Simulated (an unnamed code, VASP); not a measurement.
# BN in two plane-wave programs, part 2 of 2

Wanted: the spread between two codes on one cell, functional and k mesh. The cell is taken from a series of runs on this material, whose earlier steps may have relaxed, scaled, displaced or heated it; both programs get it as it stands.

VASP 6.6.1 and the unnamed code.

So far: Set-up; the unnamed code: dielectric response, PBEsol.

## Step 3: VASP: dielectric response, PBEsol

Level of this step: PBEsol; plane waves and PAW (N, B) (VASP).

The same cell, functional and mesh now go to VASP, with its own data sets.

Lines of VASP's logs that name or quote its potential files are left out.

The input, INCAR:

```
SYSTEM = BN
PREC = Accurate
ENCUT = 520
EDIFF = 1E-08
NELM = 120
ISMEAR = 0
SIGMA = 0.01
LREAL = .FALSE.
ALGO = Normal
GGA = PS
NBANDS = 14
LORBIT = 11
LWAVE = .FALSE.
LCHARG = .FALSE.
ISIF = 2
LEPSILON = .TRUE.
LASPH = .TRUE.
GGA_COMPAT = .FALSE.
EFERMI = MIDGAP
```

The input, POSCAR:

```
BN
1.0
    2.4998792934      0.0000000000      0.0000000000
   -1.2499396467      2.1649589745      0.0000000000
    0.0000000000      0.0000000000      6.4141752627
N B
2 2
Direct
    0.6666666666      0.3333333332      0.2500000000
    0.3333333332      0.6666666666      0.7500000000
    0.6666666666      0.3333333332      0.7500000000
    0.3333333332      0.6666666666      0.2500000000
```

The input, KPOINTS:

```
Automatic mesh
0
Gamma
10 10 4
0 0 0
```

Potentials, in the order of the species: N and B (PBE family, release 64).

The run is started by

```
$ mpirun -np 1 vasp_std
```

Numbers of over 12 decimals in the logs are rounded to 6 here.

Output:

```text
[banner, memory and clock lines left out]
running    1 mpi-ranks, on    1 nodes
 distrk:  each k-point on    1 cores,    1 groups
 distr:  one band on    1 cores,    1 groups

 POSCAR found type information on POSCAR N B
 POSCAR found :  2 types and       4 ions
|                                                                             |
|               ----> ADVICE to this user running VASP <----                  |
|                                                                             |
|     You enforced a specific xc type in the INCAR file but a different       |
|     [... a line on the potential file left out ...]
|     I HOPE YOU KNOW WHAT YOU ARE DOING!                                     |
|                                                                             |

 LDA part: xc-table for (Slater+PW92), standard interpolation
 POSCAR, INCAR and KPOINTS ok, starting setup
 FFT: planning ... GRIDC
 FFT: planning ... GRID_SOFT
 FFT: planning ... GRID
 WAVECAR not read
 entering main loop
       N       E                     dE             d eps       ncg     rms          rms(c)
DAV:   1     0.552839859278E+02    0.55284E+02   -0.82076E+03  1176   0.106E+03
DAV:   2    -0.363647529944E+02   -0.91649E+02   -0.82257E+02  1642   0.244E+02
DAV:   3    -0.399423436400E+02   -0.35776E+01   -0.35610E+01  1518   0.494E+01
DAV:   4    -0.399693705966E+02   -0.27027E-01   -0.27016E-01  1374   0.466E+00
DAV:   5    -0.399696683876E+02   -0.29779E-03   -0.29777E-03  1536   0.477E-01    0.111E+01
DAV:   6    -0.369276086732E+02    0.30421E+01   -0.58314E+00  1434   0.191E+01    0.507E+00
DAV:   7    -0.366372658127E+02    0.29034E+00   -0.50025E-01  1476   0.572E+00    0.308E+00
DAV:   8    -0.365563271204E+02    0.80939E-01   -0.22850E-01  1374   0.340E+00    0.416E-01
DAV:   9    -0.365526595812E+02    0.36675E-02   -0.13101E-02  1350   0.945E-01    0.174E-01
DAV:  10    -0.365531258008E+02   -0.46622E-03   -0.87663E-04  1332   0.240E-01    0.284E-02
DAV:  11    -0.365531828857E+02   -0.57085E-04   -0.65573E-05  1446   0.700E-02    0.197E-02
DAV:  12    -0.365531862563E+02   -0.33706E-05   -0.16424E-05  1296   0.317E-02    0.222E-03
DAV:  13    -0.365531863135E+02   -0.57226E-07   -0.54098E-07  1572   0.594E-03    0.706E-04
DAV:  14    -0.365531863619E+02   -0.48386E-07   -0.63966E-08  1236   0.189E-03    0.154E-04
DAV:  15    -0.365531863607E+02    0.12371E-08   -0.13414E-09  1110   0.302E-04
   1 F= -.36553186E+02 E0= -.36553186E+02  d E =0.000000E+00
 Linear response reoptimize wavefunctions to high precision
DAV:   1    -0.365531863600E+02    0.71668E-09   -0.12326E-10   792   0.117E-04
DAV:   2    -0.365531863600E+02   -0.10004E-10   -0.10932E-11   720   0.302E-05
 Linear response G [H, r] |phi>, progress :
  Direction:   1
       N       E                     dE             d eps       ncg     rms
RMM:   1    -0.574566877807E+02   -0.57457E+02    0.50635E+01  2503   0.696E+01
RMM:   2    -0.572506233682E+02    0.20606E+00   -0.27916E+00  1928   0.149E+01
RMM:   3    -0.572838936381E+02   -0.33270E-01   -0.24673E-02  2127   0.124E+00
RMM:   4    -0.572851407275E+02   -0.12471E-02   -0.45676E-04  2222   0.173E-01
RMM:   5    -0.572851651683E+02   -0.24441E-04   -0.16388E-05  2199   0.259E-02
RMM:   6    -0.572851665011E+02   -0.13328E-05   -0.67206E-06  2198   0.513E-03
RMM:   7    -0.572851665329E+02   -0.31849E-07   -0.63167E-06  2074   0.191E-03
RMM:   8    -0.572851665378E+02   -0.48745E-08   -0.62725E-06  1615   0.134E-03
RMM:   9    -0.572851665974E+02   -0.59579E-07   -0.65883E-06  1501   0.126E-03
RMM:  10    -0.572851666095E+02   -0.12129E-07   -0.31411E-06  1316   0.125E-03
RMM:  11    -0.572851666092E+02    0.25630E-09    0.15544E-05  1272   0.125E-03
 Linear response G [H, r] |phi>, progress :
  Direction:   2
       N       E                     dE             d eps       ncg     rms
RMM:   1    -0.613243754944E+02   -0.61324E+02   -0.17537E+01  2395   0.663E+01
RMM:   2    -0.613019480791E+02    0.22427E-01   -0.17911E+00  1966   0.120E+01
RMM:   3    -0.613239473241E+02   -0.21999E-01   -0.17651E-02  2093   0.989E-01
RMM:   4    -0.613245203235E+02   -0.57300E-03   -0.29385E-04  2161   0.137E-01
RMM:   5    -0.613245308745E+02   -0.10551E-04   -0.13764E-05  2189   0.194E-02
RMM:   6    -0.613245312593E+02   -0.38478E-06   -0.62097E-06  2168   0.385E-03
RMM:   7    -0.613245312679E+02   -0.86868E-08   -0.60868E-06  2017   0.162E-03
RMM:   8    -0.613245312683E+02   -0.34864E-09   -0.65437E-06  1551   0.127E-03
RMM:   9    -0.613245312965E+02   -0.28176E-07   -0.11122E-05  1380   0.124E-03
RMM:  10    -0.613245313298E+02   -0.33285E-07   -0.35105E-05  1257   0.124E-03
RMM:  11    -0.613245313348E+02   -0.50836E-08   -0.27506E-05  1217   0.123E-03
 Linear response G [H, r] |phi>, progress :
  Direction:   3
       N       E                     dE             d eps       ncg     rms
RMM:   1    -0.562358494100E+02   -0.56236E+02    0.10985E+02  2193   0.790E+01
RMM:   2    -0.588587460900E+02   -0.26229E+01   -0.19277E+00  1902   0.109E+01
RMM:   3    -0.588837156907E+02   -0.24970E-01   -0.23575E-02  1999   0.981E-01
RMM:   4    -0.588842545890E+02   -0.53890E-03   -0.73748E-04  2071   0.171E-01
RMM:   5    -0.588842649906E+02   -0.10402E-04   -0.27570E-05  2012   0.232E-02
RMM:   6    -0.588842653638E+02   -0.37323E-06   -0.12064E-05  1966   0.515E-03
RMM:   7    -0.588842655769E+02   -0.21315E-06   -0.13303E-05  1704   0.163E-03
RMM:   8    -0.588842654779E+02    0.99087E-07   -0.12217E-05  1584   0.103E-03
RMM:   9    -0.588842654881E+02   -0.10270E-07   -0.12236E-05  1331   0.922E-04
RMM:  10    -0.588842654885E+02   -0.36457E-09   -0.12188E-05  1210   0.907E-04
RMM:  11    -0.588842655601E+02   -0.71576E-07   -0.74170E-06  1116   0.906E-04
RMM:  12    -0.588842655762E+02   -0.16128E-07   -0.28864E-05  1003   0.909E-04
 Linear response to external field (no local field effect), progress :
  Direction:   1
       N       E                     dE             d eps       ncg     rms          rms(c)
RMM:   1    -0.413169403670E+00   -0.41317E+00   -0.18639E+00  2308   0.310E+00
RMM:   2    -0.424315941553E+00   -0.11147E-01   -0.33687E-03  1999   0.336E-01
RMM:   3    -0.424345533989E+00   -0.29592E-04   -0.39364E-05  2062   0.292E-02
RMM:   4    -0.424345976794E+00   -0.44281E-06   -0.50605E-07  2127   0.355E-03
RMM:   5    -0.424345982405E+00   -0.56106E-08   -0.16466E-08  1916   0.473E-04
 change of polarisation eV/A/(eV/A) component  1 :     0.849     0.218    -0.029
 dielectric tensor                  component  1 :     5.424     1.136    -0.150
 Linear response to external field (no local field effect), progress :
  Direction:   2
       N       E                     dE             d eps       ncg     rms          rms(c)
RMM:   1    -0.344232501553E+00   -0.34423E+00   -0.13901E+00  2236   0.299E+00
RMM:   2    -0.353209478320E+00   -0.89770E-02   -0.26483E-03  2004   0.321E-01
RMM:   3    -0.353237959159E+00   -0.28481E-04   -0.33810E-05  2047   0.279E-02
RMM:   4    -0.353238398229E+00   -0.43907E-06   -0.52945E-07  2117   0.394E-03
RMM:   5    -0.353238403857E+00   -0.56283E-08   -0.20834E-08  1908   0.486E-04
 change of polarisation eV/A/(eV/A) component  2 :     0.218     0.706    -0.038
 dielectric tensor                  component  2 :     1.136     4.683    -0.198
 Linear response to external field (no local field effect), progress :
  Direction:   3
       N       E                     dE             d eps       ncg     rms          rms(c)
RMM:   1    -0.212557305998E+00   -0.21256E+00   -0.56982E-01  2284   0.243E+00
RMM:   2    -0.215591266053E+00   -0.30340E-02   -0.28317E-03  1915   0.381E-01
RMM:   3    -0.215616774859E+00   -0.25509E-04   -0.28045E-05  1963   0.270E-02
RMM:   4    -0.215617125845E+00   -0.35099E-06   -0.38569E-07  1945   0.357E-03
RMM:   5    -0.215617129886E+00   -0.40404E-08   -0.15431E-08  1760   0.377E-04
 change of polarisation eV/A/(eV/A) component  3 :    -0.029    -0.038     0.431
 dielectric tensor                  component  3 :    -0.150    -0.198     3.248
 Linear response to external field, progress :
  Direction:   1
       N       E                     dE             d eps       ncg     rms          rms(c)
RMM:   1    -0.379243492683E+00   -0.37924E+00   -0.16324E+00  4933   0.297E+00
RMM:   2    -0.388763849281E+00   -0.95204E-02   -0.29528E-03  4354   0.317E-01    0.846E-01
RMM:   3    -0.383227776368E+00    0.55361E-02   -0.57833E-03  4424   0.520E-01    0.496E-01
RMM:   4    -0.395744381389E+00   -0.12517E-01   -0.77217E-03  4422   0.604E-01    0.809E-02
RMM:   5    -0.398411815736E+00   -0.26674E-02   -0.15632E-04  4568   0.988E-02    0.735E-03
RMM:   6    -0.398522188461E+00   -0.11037E-03   -0.16800E-06  4732   0.958E-03    0.369E-03
RMM:   7    -0.398659123707E+00   -0.13694E-03   -0.43950E-07  4586   0.566E-03    0.403E-04
RMM:   8    -0.398667398944E+00   -0.82752E-05    0.99813E-08  4802   0.645E-04    0.156E-04
RMM:   9    -0.398667987716E+00   -0.58877E-06    0.11338E-07  4364   0.384E-04    0.142E-05
RMM:  10    -0.398667638538E+00    0.34918E-06    0.12892E-07  2931   0.821E-05    0.559E-06
 change of polarisation eV/A/(eV/A) component  1 :     0.754     0.066     0.005
 dielectric tensor                  component  1 :     4.930     0.342     0.027
 Linear response to external field, progress :
  Direction:   2
       N       E                     dE             d eps       ncg     rms          rms(c)
RMM:   1    -0.378994389820E+00   -0.37899E+00   -0.16299E+00  5079   0.299E+00
RMM:   2    -0.388763034302E+00   -0.97686E-02   -0.29953E-03  4393   0.320E-01    0.846E-01
RMM:   3    -0.383226688546E+00    0.55363E-02   -0.57613E-03  4456   0.520E-01    0.496E-01
RMM:   4    -0.395735286915E+00   -0.12509E-01   -0.77639E-03  4472   0.604E-01    0.810E-02
RMM:   5    -0.398416875705E+00   -0.26816E-02   -0.15417E-04  4600   0.974E-02    0.739E-03
RMM:   6    -0.398516346639E+00   -0.99471E-04   -0.91400E-07  4754   0.930E-03    0.379E-03
RMM:   7    -0.398658174011E+00   -0.14183E-03   -0.61698E-07  4622   0.581E-03    0.394E-04
RMM:   8    -0.398666072037E+00   -0.78980E-05   -0.23329E-07  4832   0.576E-04    0.150E-04
RMM:   9    -0.398667824136E+00   -0.17521E-05   -0.17225E-07  4160   0.325E-04    0.189E-05
RMM:  10    -0.398667770885E+00    0.53251E-07   -0.77679E-08  3262   0.974E-05    0.596E-06
 change of polarisation eV/A/(eV/A) component  2 :     0.066     0.754    -0.031
 dielectric tensor                  component  2 :     0.342     4.930    -0.163
 Linear response to external field, progress :
  Direction:   3
       N       E                     dE             d eps       ncg     rms          rms(c)
RMM:   1    -0.212557305998E+00   -0.21256E+00   -0.56982E-01  2284   0.243E+00
RMM:   2    -0.215591238495E+00   -0.30339E-02   -0.28314E-03  1915   0.381E-01    0.667E-01
RMM:   3    -0.193306468863E+00    0.22285E-01   -0.18301E-02  1790   0.828E-01    0.347E-01
RMM:   4    -0.196911193814E+00   -0.36047E-02   -0.17215E-02  1857   0.794E-01    0.104E-01
RMM:   5    -0.201492008397E+00   -0.45808E-02   -0.37473E-04  1956   0.148E-01    0.107E-02
RMM:   6    -0.201751360550E+00   -0.25935E-03   -0.10017E-05  2008   0.165E-02    0.508E-03
RMM:   7    -0.201951369428E+00   -0.20001E-03   -0.12776E-06  1977   0.891E-03    0.815E-04
RMM:   8    -0.201965749398E+00   -0.14380E-04   -0.60232E-08  1996   0.152E-03    0.257E-04
RMM:   9    -0.201964009349E+00    0.17400E-05   -0.10468E-08  1990   0.581E-04    0.254E-05
RMM:  10    -0.201963608816E+00    0.40053E-06   -0.35059E-09  1486   0.864E-05    0.837E-06
 change of polarisation eV/A/(eV/A) component  3 :    -0.029    -0.038     0.369
 dielectric tensor                  component  3 :    -0.149    -0.197     2.923
 Born effective charges drift removed
```

Parts of OUTCAR (step 3):

```text
ion  position               nearest neighbor table
   1  0.667  0.333  0.250-   4 1.44   4 1.44   4 1.44
   2  0.333  0.667  0.750-   3 1.44   3 1.44   3 1.44
   3  0.667  0.333  0.750-   2 1.44   2 1.44   2 1.44
   4  0.333  0.667  0.250-   1 1.44   1 1.44   1 1.44

  LATTYP: Found a hexagonal cell.
 ALAT       =     2.4998792934
 C/A-ratio  =     2.5657939884

 Subroutine GETGRP returns: Found 24 space group operations
 (whereof 12 operations were pure point group operations)

The static configuration has the point symmetry D_3d.
 The point group associated with its full space group is D_6h.

 Found     42 irreducible k-points:

   k-points           NKPTS =     42   k-points in BZ     NKDIM =     42   number of bands    NBANDS=     14

   dimension x,y,z NGX =    20 NGY =   20 NGZ =   48
   dimension x,y,z NGXF=    40 NGYF=   40 NGZF=   96

   ENCUT  =  520.0 eV  38.22 Ry    6.18 a.u.   4.65  4.65 11.93*2*pi/ulx,y,z

   NELECT =      16.0000    total number of electrons

 k-points in reciprocal lattice and weights: Automatic mesh
   0.00000000  0.00000000  0.00000000       0.003
   0.10000000  0.00000000  0.00000000       0.015
   0.20000000  0.00000000  0.00000000       0.015
   0.30000000  0.00000000  0.00000000       0.015
   0.40000000  0.00000000  0.00000000       0.015
   0.50000000  0.00000000  0.00000000       0.007
   0.10000000  0.10000000  0.00000000       0.015
   0.20000000  0.10000000  0.00000000       0.030
   0.30000000  0.10000000  0.00000000       0.030
[...]
0.40000000  0.20000000  0.50000000       0.015
   0.30000000  0.30000000  0.50000000       0.015

 average (electrostatic) potential at core
       1 -64.5991       2 -64.5991       3 -28.7137       4 -28.7137

  Total        0.5934345      0.5934345      0.3856902     -0.0000000      0.0000000      0.0000000
  in kB       27.3888538     27.3888538     17.8008032     -0.0000000      0.0000000      0.0000000
  external PRESSURE =      24.1928369 kB  Pullay stress =       0.0000000 kB

  energy-cutoff  :      520.00
  volume of cell :       34.71
      direct lattice vectors                 reciprocal lattice vectors
     2.499879293  0.000000000  0.000000000     0.400019314  0.230951259  0.000000000
    -1.249939647  2.164958975  0.000000000     0.000000000  0.461902517  0.000000000
     0.000000000  0.000000000  6.414175263     0.000000000  0.000000000  0.155904689

 POSITION                                       TOTAL-FORCE (eV/Angst)
 -----------------------------------------------------------------------------------
      1.24994      0.72165      1.60354        -0.000000     -0.000000     -0.000000
     -0.00000      1.44331      4.81063         0.000000     -0.000000     -0.000000
      1.24994      0.72165      4.81063        -0.000000     -0.000000      0.000000
     -0.00000      1.44331      1.60354         0.000000      0.000000      0.000000
 -----------------------------------------------------------------------------------
    total drift:                                0.000000      0.000000      0.000000

 MACROSCOPIC STATIC DIELECTRIC TENSOR (including local field effects in DFT)
 ------------------------------------------------------
           4.929614     0.000000     0.000000
           0.000000     4.929614    -0.000000
           0.000000     0.000000     2.922755
 ------------------------------------------------------

 PIEZOELECTRIC TENSOR (including local field effects)  for field in x, y, z        (C/m^2)
          XX          YY          ZZ          XY          YZ          ZX
  --------------------------------------------------------------------------------
  x     0.00000     0.00000     0.00000     0.00000     0.00000     0.00000
  y     0.00000     0.00000     0.00000     0.00000     0.00000     0.00000
  z     0.00000     0.00000     0.00000     0.00000     0.00000     0.00000

 BORN EFFECTIVE CHARGES (including local field effects) (in |e|, cummulative output)
 ---------------------------------------------------------------------------------
 ion    1
    1    -2.71053     0.00000     0.00000
    2     0.00000    -2.71053     0.00000
    3     0.00000    -0.00000    -0.82882
 ion    2
    1    -2.71053     0.00000     0.00000
    2     0.00000    -2.71053     0.00000
    3     0.00000    -0.00000    -0.82882
 ion    3
    1     2.71053     0.00000     0.00000
    2     0.00000     2.71053     0.00000
    3     0.00000     0.00000     0.82882
 ion    4
    1     2.71053     0.00000     0.00000
    2     0.00000     2.71053     0.00000
    3    -0.00000    -0.00000     0.82882
```

## Step 4: Side by side

Known differences besides the potentials themselves: fixed occupations in the unnamed code, narrow Gaussian smearing in VASP; VASP's response is taken on the typed mesh, the unnamed code refines its own for the field response alone; the cutoff is 420 eV in the unnamed code and 520 eV in VASP; the unnamed code makes its cores anew for this functional, VASP keeps those of its PBE data sets. Total energies have different zeros and are not compared.

The two programs side by side:

| quantity | unnamed code | VASP | difference |
| --- | --- | --- | --- |
| ε∞ xx | 4.92 | 4.93 | -0.11 % |
| ε∞ yy | 4.92 | 4.93 | -0.11 % |
| ε∞ zz | 2.92 | 2.92 | -0.07 % |

## Step 5: What came out

| Quantity | Value |
| --- | --- |
| difference in ε∞ xx (dielectric response, PBEsol) | -0.11 % |

**Reading.** The difference in ε∞ xx is -0.11 % (dielectric response, PBEsol), within the 5 % picked in this series as the mark of a large difference. Such differences can come from data sets, numerical settings and the points named under the comparisons, not from the functional's error against experiment.

[Lines on the potential files, build, host, timing and source positions are cut from VASP's logs without a mark.]

[Logs are printed without paths, hosts, clocks, repeated set-up lines and the standing remarks that a program may print on its own settings, such as how far it seeks lower states.]

[Hosts, paths, dates, database ids (printed as entryN), source tags and the programs' standing remarks are cut or masked in the printed files.]

[VASP runs that did not converge can be left out without a line of their own.]
